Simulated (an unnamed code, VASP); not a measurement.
# Cross-check of FeBiO3 between VASP and the unnamed code, part 2 of 3

Aim: how closely do two programs agree when they are given the same cell, functional and k mesh?  The cell comes out of the VASP series on this material, whose earlier steps may have relaxed, scaled or displaced it; both programs get it as it stands.

VASP 6.6.1 and the unnamed code.

So far: Starting point; the unnamed code: relaxation of cell and atoms, LDA, DFT+U.

In doubt: warnings of the run leave room for a lower electronic state, so energies may not be the lowest and differences between runs may mislead.

## (3) VASP: relaxation of cell and atoms, LDA, DFT+U

Level of this step: LDA, DFT+U (Fe d 5 eV), spin-polarised from a ferromagnetic start; plane waves and PAW (Fe, Bi_d, O) (VASP).

The same cell, functional (in two slightly different forms), mesh and smearing now go to VASP, with its own data sets and cutoff.

Lines of VASP's logs that name or quote its potential files are left out.

File INCAR:

```
SYSTEM = FeBiO3
PREC = Accurate
ENCUT = 520
EDIFF = 1E-06
NELM = 100
ISMEAR = 0
SIGMA = 0.05
LREAL = .FALSE.
ALGO = Normal
GGA = CA
NBANDS = 60
ISPIN = 2
MAGMOM = 3 3 0 0 0 0 0 0 0 0
LDAU = .TRUE.
LDAUTYPE = 2
LDAUL = 2 -1 -1
LDAUU = 5 0 0
LDAUJ = 0 0 0
LDAUPRINT = 1
LASPH = .TRUE.
LMAXMIX = 4
LORBIT = 11
LWAVE = .FALSE.
LCHARG = .FALSE.
KPAR = 8
IBRION = 2
NSW = 60
ISIF = 3
EDIFFG = -0.01
```

File POSCAR:

```
FeBiO3
1.0
    2.7504224787      1.5879571585      4.5143035215
   -2.7504224787      1.5879571585      4.5143035215
    0.0000000000     -3.1759143169      4.5143035215
Fe Bi O
2 2 6
Direct
    0.2217903325      0.2217903325      0.2217903325
    0.7217903325      0.7217903325      0.7217903325
    0.9953359367      0.9953359367      0.9953359367
    0.4953359367      0.4953359367      0.4953359367
    0.3919363528      0.5364934823      0.9385438958
    0.9385438958      0.3919363528      0.5364934823
    0.5364934823      0.9385438958      0.3919363528
    0.4385438958      0.0364934823      0.8919363528
    0.0364934823      0.8919363528      0.4385438958
    0.8919363528      0.4385438958      0.0364934823
```

File KPOINTS:

```
Automatic mesh
0
Gamma
6 6 6
0 0 0
```

PAW data sets: Fe, Bi_d and O (LDA family, release 64).

Started as:

```console
$ mpirun -np 8 vasp_std
```

Numbers of over 12 decimals in the logs are rounded to 6 here.

Log:

```text
[banner, memory and clock lines left out]
running    8 mpi-ranks, on    1 nodes
 distrk:  each k-point on    1 cores,    8 groups
 distr:  one band on    1 cores,    1 groups

 POSCAR found type information on POSCAR FeBiO
 POSCAR found :  3 types and      10 ions
|                                                                             |
|           W    W    AA    RRRRR   N    N  II  N    N   GGGG   !!!           |
|           W    W   A  A   R    R  NN   N  II  NN   N  G    G  !!!           |
|           W    W  A    A  R    R  N N  N  II  N N  N  G       !!!           |
|           W WW W  AAAAAA  RRRRR   N  N N  II  N  N N  G  GGG   !            |
|           WW  WW  A    A  R   R   N   NN  II  N   NN  G    G                |
|           W    W  A    A  R    R  N    N  II  N    N   GGGG   !!!           |
|                                                                             |
|     For optimal performance we recommend to set                             |
|       NCORE = 2 up to number-of-cores-per-socket                            |
|     NCORE specifies how many cores store one orbital (NPAR=cpu/NCORE).      |
|     This setting can greatly improve the performance of VASP for DFT.       |
|     The default, NCORE=1 might be grossly inefficient on modern             |
|     multi-core architectures or massively parallel machines. Do your        |
|     Unfortunately you need to use the default for GW and RPA                |
|     calculations (for HF NCORE is supported but not extensively tested      |
|     yet).                                                                   |
|                                                                             |

 LDA part: xc-table for (Slater(with rela. corr.)+CA(PZ))
 , standard interpolation
 POSCAR, INCAR and KPOINTS ok, starting setup
 FFT: planning ... GRIDC
 FFT: planning ... GRID_SOFT
 FFT: planning ... GRID
 WAVECAR not read
 entering main loop
       N       E                     dE             d eps       ncg     rms          rms(c)
DAV:   1     0.111105117104E+04    0.11111E+04   -0.37474E+04  7680   0.173E+03
DAV:   2     0.128507076900E+03   -0.98254E+03   -0.90231E+03  7848   0.498E+02
DAV:   3    -0.691330336914E+02   -0.19764E+03   -0.18287E+03  8584   0.222E+02
DAV:   4    -0.828064546805E+02   -0.13673E+02   -0.13487E+02  9196   0.626E+01
DAV:   5    -0.832702998251E+02   -0.46385E+00   -0.46313E+00 10600   0.116E+01    0.447E+01
DAV:   6    -0.684913695924E+02    0.14779E+02   -0.78057E+01 12320   0.109E+02    0.673E+01
DAV:   7    -0.698194396803E+02   -0.13281E+01   -0.17119E+01  9700   0.349E+01    0.313E+01
DAV:   8    -0.695063049567E+02    0.31313E+00   -0.22693E+00 11528   0.847E+00    0.217E+01
DAV:   9    -0.693930619207E+02    0.11324E+00   -0.52444E-01 10152   0.107E+01    0.872E+00
DAV:  10    -0.694102655614E+02   -0.17204E-01   -0.11405E-01  9368   0.499E+00    0.217E+00
DAV:  11    -0.693951985991E+02    0.15067E-01   -0.37438E-02 10260   0.266E+00    0.116E+00
DAV:  12    -0.693934863810E+02    0.17122E-02   -0.21438E-02 11188   0.162E+00    0.378E-01
DAV:  13    -0.693941358196E+02   -0.64944E-03   -0.58650E-03  9548   0.397E-01    0.911E-02
DAV:  14    -0.693941850063E+02   -0.49187E-04   -0.59697E-04 10652   0.215E-01    0.103E-01
DAV:  15    -0.693942023668E+02   -0.17360E-04   -0.70177E-05  9824   0.577E-02    0.459E-02
DAV:  16    -0.693942004885E+02    0.18783E-05   -0.83546E-06 10376   0.254E-02    0.138E-02
DAV:  17    -0.693941997152E+02    0.77329E-06   -0.37436E-06  6680   0.240E-02
   1 F= -.69394200E+02 E0= -.69394200E+02  d E =-.693942E+02  mag=    10.0000
 curvature:   0.00 expect dE= 0.000E+00 dE for cont linesearch  0.000E+00
 trial: gam= 0.00000 g(F)=  0.330E-04 g(S)=  0.295E-04 ort = 0.000E+00 (trialstep = 0.100E+01)
 search vector abs. value=  0.625E-04
 reached required accuracy - stopping structural energy minimisation
```

From OUTCAR (step 3):

```text
ion  position               nearest neighbor table
   1  0.222  0.222  0.222-   6 1.94   7 1.94   5 1.94   8 2.06  10 2.06   9 2.06   3 3.07   4 3.28
                             4 3.28   4 3.28   3 3.49   3 3.49   3 3.49
   2  0.722  0.722  0.722-  10 1.94   8 1.94   9 1.94   7 2.06   6 2.06   5 2.06   4 3.07   3 3.28
                             3 3.28   3 3.28   4 3.49   4 3.49   4 3.49
   3  0.995  0.995  0.995-   9 2.32  10 2.32   8 2.32   5 2.41   6 2.41   7 2.41   1 3.07   2 3.28
                             2 3.28   2 3.28   1 3.49   1 3.49   1 3.49   4 3.90   4 3.90   4 3.90
   4  0.495  0.495  0.495-   5 2.32   6 2.32   7 2.32   9 2.41  10 2.41   8 2.41   2 3.07   1 3.28
                             1 3.28   1 3.28   2 3.49   2 3.49   2 3.49   3 3.90   3 3.90   3 3.90
   5  0.392  0.536  0.939-   1 1.94   2 2.06   4 2.32   3 2.41
   6  0.939  0.392  0.536-   1 1.94   2 2.06   4 2.32   3 2.41
   7  0.536  0.939  0.392-   1 1.94   2 2.06   4 2.32   3 2.41
   8  0.439  0.036  0.892-   2 1.94   1 2.06   3 2.32   4 2.41
   9  0.036  0.892  0.439-   2 1.94   1 2.06   3 2.32   4 2.41
  10  0.892  0.439  0.036-   2 1.94   1 2.06   3 2.32   4 2.41

  LATTYP: Found a trigonal (rhomboedric) cell.
 ALAT       =     5.5195441870
 COS(alpha) =     0.5033820827

 Subroutine GETGRP returns: Found  6 space group operations
 (whereof  3 operations were pure point group operations)

The static configuration has the point symmetry C_3 .
 The point group associated with its full space group is C_3v.

 Found     32 irreducible k-points:

   k-points           NKPTS =     32   k-points in BZ     NKDIM =     32   number of bands    NBANDS=     60

   dimension x,y,z NGX =    42 NGY =   42 NGZ =   42
   dimension x,y,z NGXF=    84 NGYF=   84 NGZF=   84

   ENCUT  =  520.0 eV  38.22 Ry    6.18 a.u.  10.26 10.26 10.26*2*pi/ulx,y,z

   NELECT =      82.0000    total number of electrons

 k-points in reciprocal lattice and weights: Automatic mesh
   0.00000000  0.00000000  0.00000000       0.005
   0.16666667 -0.00000000  0.00000000       0.028
   0.33333333 -0.00000000  0.00000000       0.028
   0.50000000 -0.00000000  0.00000000       0.014
   0.16666667  0.16666667  0.00000000       0.028
   0.33333333  0.16666667 -0.00000000       0.056
   0.50000000  0.16666667  0.00000000       0.056
  -0.33333333  0.16666667  0.00000000       0.056
  -0.16666667  0.16666667  0.00000000       0.028
[...]
-0.33333333  0.50000000  0.33333333       0.028
   0.50000000  0.50000000  0.50000000       0.005

atom =   1  type =  1  l = 2

 onsite density matrix

spin component  1

  1.0209 -0.0301  0.0000 -0.0336  0.0000
 -0.0301  1.0441  0.0000 -0.0000 -0.0336
  0.0000  0.0000  0.9860  0.0000  0.0000
 -0.0336 -0.0000  0.0000  1.0441  0.0301
  0.0000 -0.0336  0.0000  0.0301  1.0209

spin component  2

  0.1594 -0.0436  0.0000 -0.0713  0.0000
 -0.0436  0.2036 -0.0000  0.0000 -0.0713
  0.0000 -0.0000  0.0922  0.0000  0.0000
 -0.0713  0.0000  0.0000  0.2036  0.0436
  0.0000 -0.0713  0.0000  0.0436  0.1594

 occupancies and eigenvectors

  o =  0.0922  v =  0.0000  0.0000  0.0000  0.0000  0.0000 -0.0000 -0.0000  1.0000  0.0000 -0.0000      0.0000  0.0000  0.0000  0.0000  0.0000  0.0000  0.0000  0.0000  0.0000  0.0000
  o =  0.0950  v =  0.0000  0.0000  0.0000  0.0000  0.0000  0.1860  0.5806  0.0000 -0.1875  0.7702      0.0000  0.0000  0.0000  0.0000  0.0000  0.0000  0.0000  0.0000  0.0000  0.0000
  o =  0.0950  v =  0.0000  0.0000  0.0000  0.0000  0.0000  0.7702  0.1875  0.0000  0.5806 -0.1860      0.0000  0.0000  0.0000  0.0000  0.0000  0.0000  0.0000  0.0000  0.0000  0.0000
  o =  0.2680  v =  0.0000  0.0000  0.0000  0.0000  0.0000 -0.5785  0.1777  0.0000  0.7722  0.1937      0.0000  0.0000  0.0000  0.0000  0.0000  0.0000  0.0000  0.0000  0.0000  0.0000
[...]
o =  0.9859  v =  0.2454 -0.5611  0.0000 -0.2465 -0.7511  0.0000  0.0000  0.0000  0.0000  0.0000      0.0000  0.0000  0.0000  0.0000  0.0000  0.0000  0.0000  0.0000  0.0000  0.0000
  o =  0.9859  v =  0.7511 -0.2465  0.0000  0.5611  0.2454  0.0000  0.0000  0.0000  0.0000  0.0000      0.0000  0.0000  0.0000  0.0000  0.0000  0.0000  0.0000  0.0000  0.0000  0.0000
  o =  0.9860  v = -0.0000  0.0000  1.0000  0.0000  0.0000  0.0000  0.0000  0.0000  0.0000  0.0000      0.0000  0.0000  0.0000  0.0000  0.0000  0.0000  0.0000  0.0000  0.0000  0.0000
  o =  1.0790  v = -0.5576 -0.2349 -0.0000  0.7545 -0.2543  0.0000  0.0000  0.0000  0.0000  0.0000      0.0000  0.0000  0.0000  0.0000  0.0000  0.0000  0.0000  0.0000  0.0000  0.0000
  o =  1.0790  v =  0.2543  0.7545  0.0000  0.2349 -0.5576  0.0000  0.0000  0.0000  0.0000  0.0000      0.0000  0.0000  0.0000  0.0000  0.0000  0.0000  0.0000  0.0000  0.0000  0.0000

 average (electrostatic) potential at core
       1 -45.2992       2 -45.2992       3-104.0682       4-104.0682       5 -69.0468
       6 -69.0468       7 -69.0468       8 -69.0468       9 -69.0468      10 -69.0468

 E-fermi :   6.5693

 spin component 1
 k-point     1 :       0.0000    0.0000    0.0000
  band No.  band energies     occupation
    ...
     42       4.9025      1.00000
     43       5.0573      1.00000
     44       5.2752      1.00000
     45       6.3543      1.00000
     46       6.3543      1.00000
     47      11.5985      0.00000
     48      11.5985      0.00000
     49      12.1135      0.00000
     50      12.1367      0.00000
     51      12.4441      0.00000
    ...

 k-point     2 :       0.1667   -0.0000    0.0000
  band No.  band energies     occupation
    ...
     42       4.9643      1.00000
     43       5.2958      1.00000
     44       5.4702      1.00000
     45       6.1911      1.00000
     46       6.2117      1.00000
     47      10.9915      0.00000
     48      11.2236      0.00000
     49      11.9967      0.00000
     50      12.0087      0.00000
     51      12.1847      0.00000
    ...

 k-point     3 :       0.3333   -0.0000    0.0000
  band No.  band energies     occupation
    ...
     42       5.1418      1.00000
     43       5.3553      1.00000
     44       5.4551      1.00000
     45       5.8554      1.00000
     46       5.9807      1.00000
     47      10.0789      0.00000
     48      10.3865      0.00000
     49      11.4650      0.00000
     50      11.4702      0.00000
     51      12.1007      0.00000
    ...

 k-point     4 :       0.5000   -0.0000    0.0000
  band No.  band energies     occupation
    ...
     42       4.9770      1.00000
     43       5.4381      1.00000
     44       5.4381      1.00000
     45       5.7424      1.00000
     46       5.7424      1.00000
     47       9.7548      0.00000
     48       9.7548      0.00000
     49      11.2445      0.00000
     50      11.2445      0.00000
     51      12.1506      0.00000
    ...

 k-point     5 :       0.1667    0.1667    0.0000
  band No.  band energies     occupation
    ...
     42       4.7874      1.00000
     43       5.2498      1.00000
     44       5.6318      1.00000
     45       5.9559      1.00000
     46       6.3493      1.00000
     47      10.8083      0.00000
     48      11.3407      0.00000
     49      11.7626      0.00000
     50      11.8545      0.00000
     51      12.1507      0.00000
    ...

 k-point     6 :       0.3333    0.1667   -0.0000
  band No.  band energies     occupation
    ...
     42       4.8511      1.00000
     43       5.2802      1.00000
     44       5.5344      1.00000
     45       5.8622      1.00000
     46       6.2066      1.00000
     47      10.0738      0.00000
     48      10.7004      0.00000
     49      11.2614      0.00000
     50      11.7462      0.00000
     51      11.8722      0.00000
    ...

  Total       -0.0266294     -0.0266294      0.0685326      0.0000000      0.0000000      0.0000000
  in kB       -0.3606545     -0.3606545      0.9281700      0.0000000      0.0000000      0.0000000
  external PRESSURE =       0.0689536 kB  Pullay stress =       0.0000000 kB

  energy-cutoff  :      520.00
  volume of cell :      118.30
      direct lattice vectors                 reciprocal lattice vectors
     2.750422479  1.587957159  4.514303521     0.181790254  0.104956652  0.073839371
    -2.750422479  1.587957159  4.514303521    -0.181790254  0.104956652  0.073839371
     0.000000000 -3.175914317  4.514303521     0.000000000 -0.209913304  0.073839371

 POSITION                                       TOTAL-FORCE (eV/Angst)
 -----------------------------------------------------------------------------------
      0.00000      0.00000      3.00369         0.000000      0.000000      0.009203
      0.00000      0.00000      9.77514         0.000000      0.000000      0.009203
      0.00000      0.00000     13.47975         0.000000      0.000000      0.004016
      0.00000      0.00000      6.70829         0.000000      0.000000      0.004016
     -0.39759     -1.50643      8.42809        -0.003759     -0.006837     -0.004406
      1.50340      0.40889      8.42809         0.007801      0.000164     -0.004406
     -1.10581      1.09754      8.42809        -0.004042      0.006674     -0.004406
      1.10581     -2.07837      6.17093         0.004042      0.006674     -0.004406
     -2.35283      0.08153      6.17093         0.003759     -0.006837     -0.004406
      1.24702      1.99685      6.17093        -0.007801      0.000164     -0.004406
 -----------------------------------------------------------------------------------
    total drift:                               -0.000000     -0.000001      0.000720

  FREE ENERGIE OF THE ION-ELECTRON SYSTEM (eV)
  ---------------------------------------------------
  free  energy   TOTEN  =       -69.3941997152 eV

  energy  without entropy=      -69.3941997152  energy(sigma->0) =      -69.39419972

 reached required accuracy - stopping structural energy minimisation

 total charge
# of ion       s       p       d       tot
------------------------------------------
    1        0.405   0.603   5.902   6.910
    2        0.405   0.603   5.902   6.910
    3        1.657   0.870  10.030  12.557
    4        1.657   0.870  10.030  12.557
    5        1.559   3.436   0.000   4.994
    6        1.559   3.436   0.000   4.994
    7        1.559   3.436   0.000   4.994
    8        1.559   3.436   0.000   4.994
    9        1.559   3.436   0.000   4.994
   10        1.559   3.436   0.000   4.994
--------------------------------------------------
tot         13.476  23.559  31.865  68.901

 magnetization (x)
# of ion       s       p       d       tot
------------------------------------------
    1        0.020   0.042   4.288   4.350
    2        0.020   0.042   4.288   4.350
    3        0.005   0.013   0.001   0.019
    4        0.005   0.013   0.001   0.019
    5        0.011   0.176   0.000   0.186
    6        0.011   0.176   0.000   0.186
    7        0.011   0.176   0.000   0.186
    8        0.011   0.176   0.000   0.186
    9        0.011   0.176   0.000   0.186
   10        0.011   0.176   0.000   0.186
--------------------------------------------------
tot          0.117   1.162   8.578   9.857

[... 6 further parts left out ...]
```

CONTCAR:

```
FeBiO3
   1.00000000000000
     2.7504224787000000    1.5879571585000001    4.5143035214999996
    -2.7504224787000000    1.5879571585000001    4.5143035214999996
     0.0000000000000000   -3.1759143169000001    4.5143035214999996
  Fe              Bi              O
     2     2     6
Direct
     0.2217903324999995    0.2217903324999995    0.2217903324999995
     0.7217903324999995    0.7217903324999995    0.7217903324999995
     0.9953359367000019    0.9953359367000019    0.9953359367000019
     0.4953359367000019    0.4953359367000019    0.4953359367000019
     0.3919363528000019    0.5364934823000027    0.9385438958000023
     0.9385438958000023    0.3919363528000019    0.5364934823000027
     0.5364934823000027    0.9385438958000023    0.3919363528000019
     0.4385438958000023    0.0364934823000027    0.8919363528000019
     0.0364934823000027    0.8919363528000019    0.4385438958000023
     0.8919363528000019    0.4385438958000023    0.0364934823000027
```

The magnetic state follows from one typed start and may not be the lowest. The run keeps the 6 symmetry operations of its start, so it cannot find a distortion of lower symmetry.

## (4) Side by side

Known differences besides the PAW data sets themselves: U acts on the PAW sphere in VASP and on atomic orbitals in the unnamed code, so only states and trends compare; the two LDA forms differ slightly; both relaxations stop at a tolerance, which leaves soft axes loose, and VASP keeps its plane-wave basis; the data sets hold 98 valence electrons in the unnamed code (default PAW (the set named soft_2) files) and 82 in VASP; the cutoff is 420 eV in the unnamed code and 520 eV in VASP; the unnamed code makes its cores anew for this functional, VASP keeps those of its LDA data sets; the unnamed code adds a Pulay correction to the stress that steers its cell, VASP none; site moments are counted in spheres of each program's own size. Total energies have different zeros and are not compared.

Compared:

| quantity | unnamed code | VASP | difference |
| --- | --- | --- | --- |
| volume (Å³) | 121.12 | 118.30 | +2.38 % |
| edge a after relaxation, in the typed setting (Å) | 5.570 | 5.519 | +0.91 % |
| total moment (μB) | 10.00 | 10.00 | 0.00 |
| moment on Fe1 (μB) | 3.88 | 4.35 | -0.47 |
| moment on Fe2 (μB) | 3.88 | 4.35 | -0.47 |
| moment on O6 (μB) | 0.20 | 0.19 | +0.02 |
| moment on O5 (μB) | 0.20 | 0.19 | +0.02 |
| moment on O7 (μB) | 0.20 | 0.19 | +0.02 |
| moment on O8 (μB) | 0.20 | 0.19 | +0.02 |
| moment on O10 (μB) | 0.20 | 0.19 | +0.02 |
| moment on O9 (μB) | 0.20 | 0.19 | +0.02 |

The walks stopped with 0.00 GPa left in the unnamed code and 0.01 GPa in VASP; each walk ends within a tolerance, so the volume difference is uncertain by about these residues over the bulk modulus, most in soft cells.

[end of part 2 of 3]

[Lines on the potential files, build, host, timing and source positions are cut from VASP's logs without a mark.]

[Logs are printed without paths, hosts, clocks, repeated set-up lines and the standing remarks that a program may print on its own settings, such as how far it seeks lower states.]

[Hosts, paths, dates, database ids (printed as entryN), source tags and the programs' standing remarks are cut or masked in the printed files.]
